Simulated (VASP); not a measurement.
# Pb (Fm-3m) in VASP: a series of runs

Runs on Pb. Level: PBEsol. Tasks: single point, relaxation of cell and atoms.

Everything below comes from runs of VASP 6.6.1. Logs are shortened: lines on timing, memory, paths and dates and some standing lists are left out, and cuts for length are marked.

### 1 Starting point

The structure is cubic, space group Fm-3m (No. 225). The conventional cell has a = 4.943 Å, b = 4.943 Å, c = 4.943 Å, α = 90.00°, β = 90.00°, γ = 90.00°. Pb (site symmetry m-3m) is surrounded by 12 Pb at 3.50 Å.

### 2 Single point, PBEsol

The input, INCAR:

```
  ALGO = Normal
  EDIFF = 1E-7
  ENCUT = 520
  GGA = PS
  ISIF = 2
  ISMEAR = -1
  LASPH = True
  LCHARG = False
  LREAL = False
  LWAVE = False
  NBANDS = 13
  NELM = 80
  PREC = Accurate
  SIGMA = 0.05
```

The input, KPOINTS:

```
k-points
0
Gamma
  12 12 12
```

The input, POSCAR:

```
Pb
1.0
    0.0000000000      2.4714079251      2.4714079251
    2.4714079251      0.0000000000      2.4714079251
    2.4714079251      2.4714079251      0.0000000000
Pb
1
Direct
    0.0000000000      0.0000000000      0.0000000000
```

Potentials or basis: VASP PAW PBE potentials, release 64 (Pb_d).

The run is started by

```sh
$ cat potpaw_PBE.64/Pb_d/POTCAR > POTCAR
$ mpirun -np 1 vasp_std > vasp.out
```

OUTCAR:

```text
EDIFF = 1E-7
   ENCUT = 520
   GGA = PS
   ISIF = 2
   ISMEAR = -1
   LASPH = True
   LREAL = False
   NELM = 80
   PREC = Accurate

 ion  position               nearest neighbor table
   1  0.000  0.000  0.000-

  LATTYP: Found a face centered cubic cell.
 ALAT       =     4.9428158502

  Lattice vectors:

 A1 = (   0.0000000000,   2.4714079251,   2.4714079251)
 A2 = (   2.4714079251,   0.0000000000,   2.4714079251)
 A3 = (   2.4714079251,   2.4714079251,   0.0000000000)

Analysis of symmetry for initial positions (statically):
=====================================================================
 Subroutine PRICEL returns:
 Original cell was already a primitive cell.

 Routine SETGRP: Setting up the symmetry group for a
 face centered cubic supercell.

 Subroutine GETGRP returns: Found 48 space group operations
 (whereof 48 operations were pure point group operations)
 out of a pool of 48 trial point group operations.

The static configuration has the point symmetry O_h .

Analysis of symmetry for dynamics (positions and initial velocities):
=====================================================================
 Subroutine PRICEL returns:
 Original cell was already a primitive cell.

 Routine SETGRP: Setting up the symmetry group for a
 face centered cubic supercell.

 Subroutine GETGRP returns: Found 48 space group operations
 (whereof 48 operations were pure point group operations)
 out of a pool of 48 trial point group operations.

The dynamic configuration has the point symmetry O_h .

 Subroutine INISYM returns: Found 48 space group operations
 (whereof 48 operations are pure point group operations),
 and found     1 'primitive' translations

----------------------------------------------------------------------------------------

                                     Primitive cell

  volume of cell :      30.1900

  direct lattice vectors                    reciprocal lattice vectors
     0.000000000  2.471407925  2.471407925    -0.202313829  0.202313829  0.202313829
     2.471407925  0.000000000  2.471407925     0.202313829 -0.202313829  0.202313829
     2.471407925  2.471407925  0.000000000     0.202313829  0.202313829 -0.202313829

  length of vectors
     3.495098606  3.495098606  3.495098606     0.350417831  0.350417831  0.350417831

  position of ions in fractional coordinates (direct lattice)
     0.000000000  0.000000000  0.000000000

  ion indices of the primitive-cell ions
   primitive index   ion index
                 1           1

----------------------------------------------------------------------------------------

 KPOINTS: k-points

Automatic generation of k-mesh.
 Grid dimensions read from file:
 generate k-points for:   12   12   12

 Generating k-lattice:

  Cartesian coordinates                     Fractional coordinates (reciprocal lattice)
    -0.016859486  0.016859486  0.016859486     0.083333333  0.000000000  0.000000000
     0.016859486 -0.016859486  0.016859486     0.000000000  0.083333333  0.000000000
     0.016859486  0.016859486 -0.016859486     0.000000000  0.000000000  0.083333333

  Length of vectors
     0.029201486  0.029201486  0.029201486

  Shift w.r.t. Gamma in fractional coordinates (k-lattice)
     0.000000000  0.000000000  0.000000000

 Subroutine IBZKPT returns following result:
 ===========================================

 Found     72 irreducible k-points:

 Following reciprocal coordinates:
            Coordinates               Weight
  0.000000  0.000000  0.000000      1.000000
  0.083333  0.000000  0.000000      8.000000
  0.166667  0.000000  0.000000      8.000000
  0.250000  0.000000  0.000000      8.000000
  0.333333  0.000000  0.000000      8.000000
  0.416667  0.000000  0.000000      8.000000
[... 16 lines left out ...]
  0.500000  0.166667  0.000000     24.000000
 -0.416667  0.166667  0.000000     24.000000
 [... further k-points ...]
   k-points           NKPTS =     72   k-points in BZ     NKDIM =     72   number of bands    NBANDS=     13
   number of dos      NEDOS =    301   number of ions     NIONS =      1
   total plane-waves  NPLWV =  21952
   dimension x,y,z NGX =    28 NGY =   28 NGZ =   28
   dimension x,y,z NGXF=    56 NGYF=   56 NGZF=   56
   ions per type =               1
   NGX,Y,Z   is equivalent  to a cutoff of  13.32, 13.32, 13.32 a.u.
   NGXF,Y,Z  is equivalent  to a cutoff of  26.64, 26.64, 26.64 a.u.
 SYSTEM =  unknown system
   PREC   = accura    normal or accurate (medium, high low for compatibility)
   ISTART =      0    job   : 0-new  1-cont  2-samecut
   ICHARG =      2    charge: 1-file 2-atom 10-const
   ISPIN  =      1    spin polarized calculation?
   LNONCOLLINEAR =      F non collinear calculations
   LSORBIT =      F    spin-orbit coupling
   LASPH  =      T    aspherical Exc in radial PAW
   ENCUT  =  520.0 eV  38.22 Ry    6.18 a.u.   6.50  6.50  6.50*2*pi/ulx,y,z
   NELM   =     80;   NELMIN=  2; NELMDL= -5     # of ELM steps
   EDIFF  = 0.1E-06   stopping-criterion for ELM
   LREAL  =      F    real-space projection
   EDIFFG = 0.1E-05   stopping-criterion for IOM
   NSW    =      0    number of steps for IOM
   IBRION =     -1    ionic relax: 0-MD 1-quasi-New 2-CG
   NFREE  =      0    steps in history (QN), initial steepest desc. (CG)
   ISIF   =      2    stress and relaxation
   ISYM   =      2    0-nonsym 1-usesym 2-fastsym
   POTIM  = 0.5000    time-step for ionic-motion
   TEBEG  =    0.0;   TEEND  =   0.0 temperature during run
   PSTRESS=    0.0 pullay stress
   NELECT =      14.0000    total number of electrons
   NUPDOWN=      -1.0000    fix difference up-down
   EMIN   =  10.00;   EMAX   =-10.00  energy-range for DOS
   EFERMI =   0.00;   METHOD = LEGACY
   ISMEAR =    -1;   SIGMA  =   0.05  broadening in eV -4-tet -1-fermi 0-gaus
   EFERMI_NEDOS =   21; number of points for ismear=-14 and -15
   IALGO  =     38    algorithm
   IMIX   =      4    mixing-type and parameters
     AMIX     =   0.40;   BMIX     =  1.00
     AMIX_MAG =   1.60;   BMIX_MAG =  1.00
  volume/ion in A,a.u.               =      30.19       203.73
  Fermi-wavevector in a.u.,A,eV,Ry     =   1.267155  2.394576 21.846627  1.605682
  Thomas-Fermi vector in A             =   2.400318
   LORBIT       =      0    0 simple, 1 ext, 2 COOP (PROOUT), +10 PAW based schemes
   GGA     = PS    functional components
   LHFCALC =     F    Hartree Fock is set to
   AEXX    =    0.0000 exact exchange contribution
   IVDW    =     0    specifies the selected vdW correction
   LEPSILON=     F    determine dielectric tensor
   LRPA    =     F    only Hartree local field effects (RPA)
 non-spin polarized calculation
  energy-cutoff  :      520.00
  volume of cell :       30.19
 maximum number of plane-waves:       869
 NGX is ok and might be reduce to    28
   NGX = 13   NGY = 13   NGZ = 13

 number of electron      13.9999999 magnetization

 Free energy of the ion-electron system (eV)
  ---------------------------------------------------
  ext. energy  EPLUGINS =         0.00000000
  ---------------------------------------------------
  free energy    TOTEN  =        -3.98839134 eV

  energy without entropy =       -3.97919676  energy(sigma->0) =       -3.98379405

 E-fermi :   7.1815     XC(G=0): -10.3610

 val. band max:        7.1769797945   @ k =  -0.2500   0.0833   0.0000
 cond. band min:       7.2387579971   @ k =  -0.4167   0.4167   0.0833
 fundamental gap:      0.0617782026
 Fermi energy:         7.1814853166

 k-point     1 :       0.0000    0.0000    0.0000
  band No.  band energies     occupation
      1      -9.8352      2.00000
      2      -9.8352      2.00000
      3      -9.8352      2.00000
      4      -9.6915      2.00000
      5      -9.6915      2.00000
      6      -4.6466      2.00000
      7      14.5976      0.00000
      8      14.5976      0.00000
      9      14.5976      0.00000
     10      16.9171      0.00000
     11      18.5227      0.00000
     12      19.6621      0.00000
     13      19.6621      0.00000

 k-point     2 :       0.0833    0.0000    0.0000
  band No.  band energies     occupation
      1      -9.8354      2.00000
      2      -9.8250      2.00000
      3      -9.8250      2.00000
      4      -9.6920      2.00000
      5      -9.6920      2.00000
      6      -4.5122      2.00000
      7      13.0568      0.00000
      8      14.4307      0.00000
      9      14.4307      0.00000
     10      16.6415      0.00000
     11      19.1770      0.00000
     12      19.9599      0.00000
     13      19.9599      0.00000

 k-point     3 :       0.1667    0.0000    0.0000
  band No.  band energies     occupation
      1      -9.8378      2.00000
      2      -9.8049      2.00000
      3      -9.8049      2.00000
      4      -9.6857      2.00000
      5      -9.6857      2.00000
      6      -4.1084      2.00000
      7      10.4605      0.00000
      8      14.0274      0.00000
      9      14.0274      0.00000
     10      16.3335      0.00000
     11      19.7658      0.00000
     12      20.3238      0.00000
     13      20.3708      0.00000
[... 305 lines left out ...]
 k-point    23 :       0.5000    0.1667    0.0000
  band No.  band energies     occupation
      1      -9.8700      2.00000
      2      -9.7965      2.00000
      3      -9.7564      2.00000
      4      -9.6278      2.00000
      5      -9.5499      2.00000
      6      -0.8790      2.00000
      7       3.8155      2.00000
      8       9.8395      0.00000
      9      11.4741      0.00000
     10      14.7310      0.00000
     11      19.5009      0.00000
     12      20.2951      0.00000
     13      21.4567      0.00000

 k-point    24 :      -0.4167    0.1667    0.0000
  band No.  band energies     occupation
      1      -9.8561      2.00000
      2      -9.7987      2.00000
      3      -9.7624      2.00000
      4      -9.6084      2.00000
      5      -9.5718      2.00000
      6      -0.7050      2.00000
      7       3.5685      2.00000
      8       9.3784      0.00000
      9      11.9136      0.00000
     10      14.9842      0.00000
     11      19.0783      0.00000
     12      19.8659      0.00000
     13      22.2893      0.00000

 [... further k-points ...]
[... 5 lines left out ...]
  --------------------------------------------------------------------------------------
  -------------------------------------------------------------------------------------
  Total       -0.0144475     -0.0144475     -0.0144475      0.0000000      0.0000000      0.0000000
  in kB       -0.7667249     -0.7667249     -0.7667249      0.0000000      0.0000000      0.0000000
  external PRESSURE =      -0.7667249 kB  Pullay stress =       0.0000000 kB

 VOLUME and BASIS-vectors are now :
 -----------------------------------------------------------------------------
  energy-cutoff  :      520.00
  volume of cell :       30.19
      direct lattice vectors                 reciprocal lattice vectors
     0.000000000  2.471407925  2.471407925    -0.202313829  0.202313829  0.202313829
     2.471407925  0.000000000  2.471407925     0.202313829 -0.202313829  0.202313829
     2.471407925  2.471407925  0.000000000     0.202313829  0.202313829 -0.202313829

 POSITION                                       TOTAL-FORCE (eV/Angst)
 -----------------------------------------------------------------------------------
      0.00000      0.00000      0.00000         0.000000      0.000000      0.000000
 -----------------------------------------------------------------------------------
    total drift:                               -0.000000     -0.000000     -0.000000

  FREE ENERGIE OF THE ION-ELECTRON SYSTEM (eV)
  ---------------------------------------------------
  free  energy   TOTEN  =        -3.9883913357 eV

  energy  without entropy=       -3.9791967625  energy(sigma->0) =       -3.98379405
```

It took 19 s on 1 thread of Intel Xeon Platinum 8488C (Sapphire Rapids), shared host; peak memory 0.16 GiB.

Results:

```yaml
Free_energy: -3.9884 eV
Pressure: -0.1 GPa
Band_gap_on_the_k_mesh: none (metal or under the smearing width)
```

Caveat: the PAW data sets were made with another functional, which shifts forces and pressure a little.

### 3 Relaxation of cell and atoms, PBEsol

This run uses another cell than the first one, of 29.61 Å³/atom, 0.981 times its volume.

The input, INCAR:

```
PREC     = Accurate       # precision mode
ENCUT    = 600            # plane-wave cutoff, eV
EDIFF    = 1E-6           # SCF threshold, eV
ISMEAR   = -1             # smearing method
SIGMA    = 0.05           # smearing width, eV
LREAL    = False          # projectors in reciprocal space
LASPH    = True           # aspherical terms in the spheres
NELM     = 100            # most SCF steps
ALGO     = Normal         # electronic algorithm
ISIF     = 3              # what is computed and relaxed
LWAVE    = False          # write WAVECAR
LCHARG   = False          # write CHGCAR
GGA      = PS             # functional
IBRION   = 2              # ionic algorithm
NSW      = 80             # ionic steps
EDIFFG   = -0.01          # ionic threshold
```

The input, KPOINTS:

```
Automatic mesh
0
Gamma
  12 12 12
```

The input, POSCAR:

```
Pb
1.0
    0.0000000000      2.4553833333      2.4553833333
    2.4553833333      0.0000000000      2.4553833333
    2.4553833333      2.4553833333      0.0000000000
Pb
1
Direct
    0.0000000000      0.0000000000      0.0000000000
```

Potentials or basis: VASP PAW PBE potentials, release 64 (Pb_d).

The run is started by

```sh
$ cat potpaw_PBE.64/Pb_d/POTCAR > POTCAR
$ mpirun -np 1 vasp_std > vasp.out
```

Run time: 34 s. Hardware: 1 thread of Intel Xeon Platinum 8488C (Sapphire Rapids), shared host; peak memory 0.18 GiB.

The run converged. Its results:

| Item | Value |
| --- | --- |
| Free energy | -3.9884 eV |
| Relaxed volume | 30.18 Å³/atom |
| Relaxed cell | a = 3.495 Å, b = 3.495 Å, c = 3.495 Å, α = 60.00°, β = 60.00°, γ = 60.00° |
| Space group after relaxing (to 0.05 Å) | Fm-3m (No. 225) |
| Energy gained by relaxing | 1.6 meV/atom |
| Ionic steps | 3 |
| Pressure after relaxing | 0.0 GPa |
| Band gap on the k mesh | none (metal or under the smearing width) |

The path:
| step | energy change (eV) | largest force (eV/Å) | pressure (GPa) | volume (Å³) |
| --- | --- | --- | --- | --- |
| 1 | 0.0000 | 0.0000 | 0.90 | 29.61 |
| 2 | -0.0015 | 0.0000 | -0.23 | 30.33 |
| 3 | -0.0016 | 0.0000 | 0.00 | 30.18 |

Final structure:
```
Pb
1.0
     0.00000    2.47118    2.47118
     2.47118    0.00000    2.47118
     2.47118    2.47118    0.00000
Pb
1
Direct
  0.00000 0.00000 0.00000
```

Levels at points of the mesh, in eV from the Fermi level:
```csv
k point,band 4,band 5,band 6,band 7,band 8,band 9,band 10,band 11
"(0.00, 0.00, 0.00)",-16.87,-16.87,-11.83,7.42,7.42,7.42,9.74,11.34
"(0.50, 0.00, 0.00)",-16.74,-16.74,-8.17,-4.28,5.57,5.57,9.20,9.47
"(0.50, 0.50, 0.00)",-16.70,-16.70,-6.75,-3.33,2.01,2.01,5.35,6.63
```

Caveat: the PAW data sets were made with another functional, which shifts forces and pressure a little. Zero-point motion and thermal expansion aren't in these numbers.
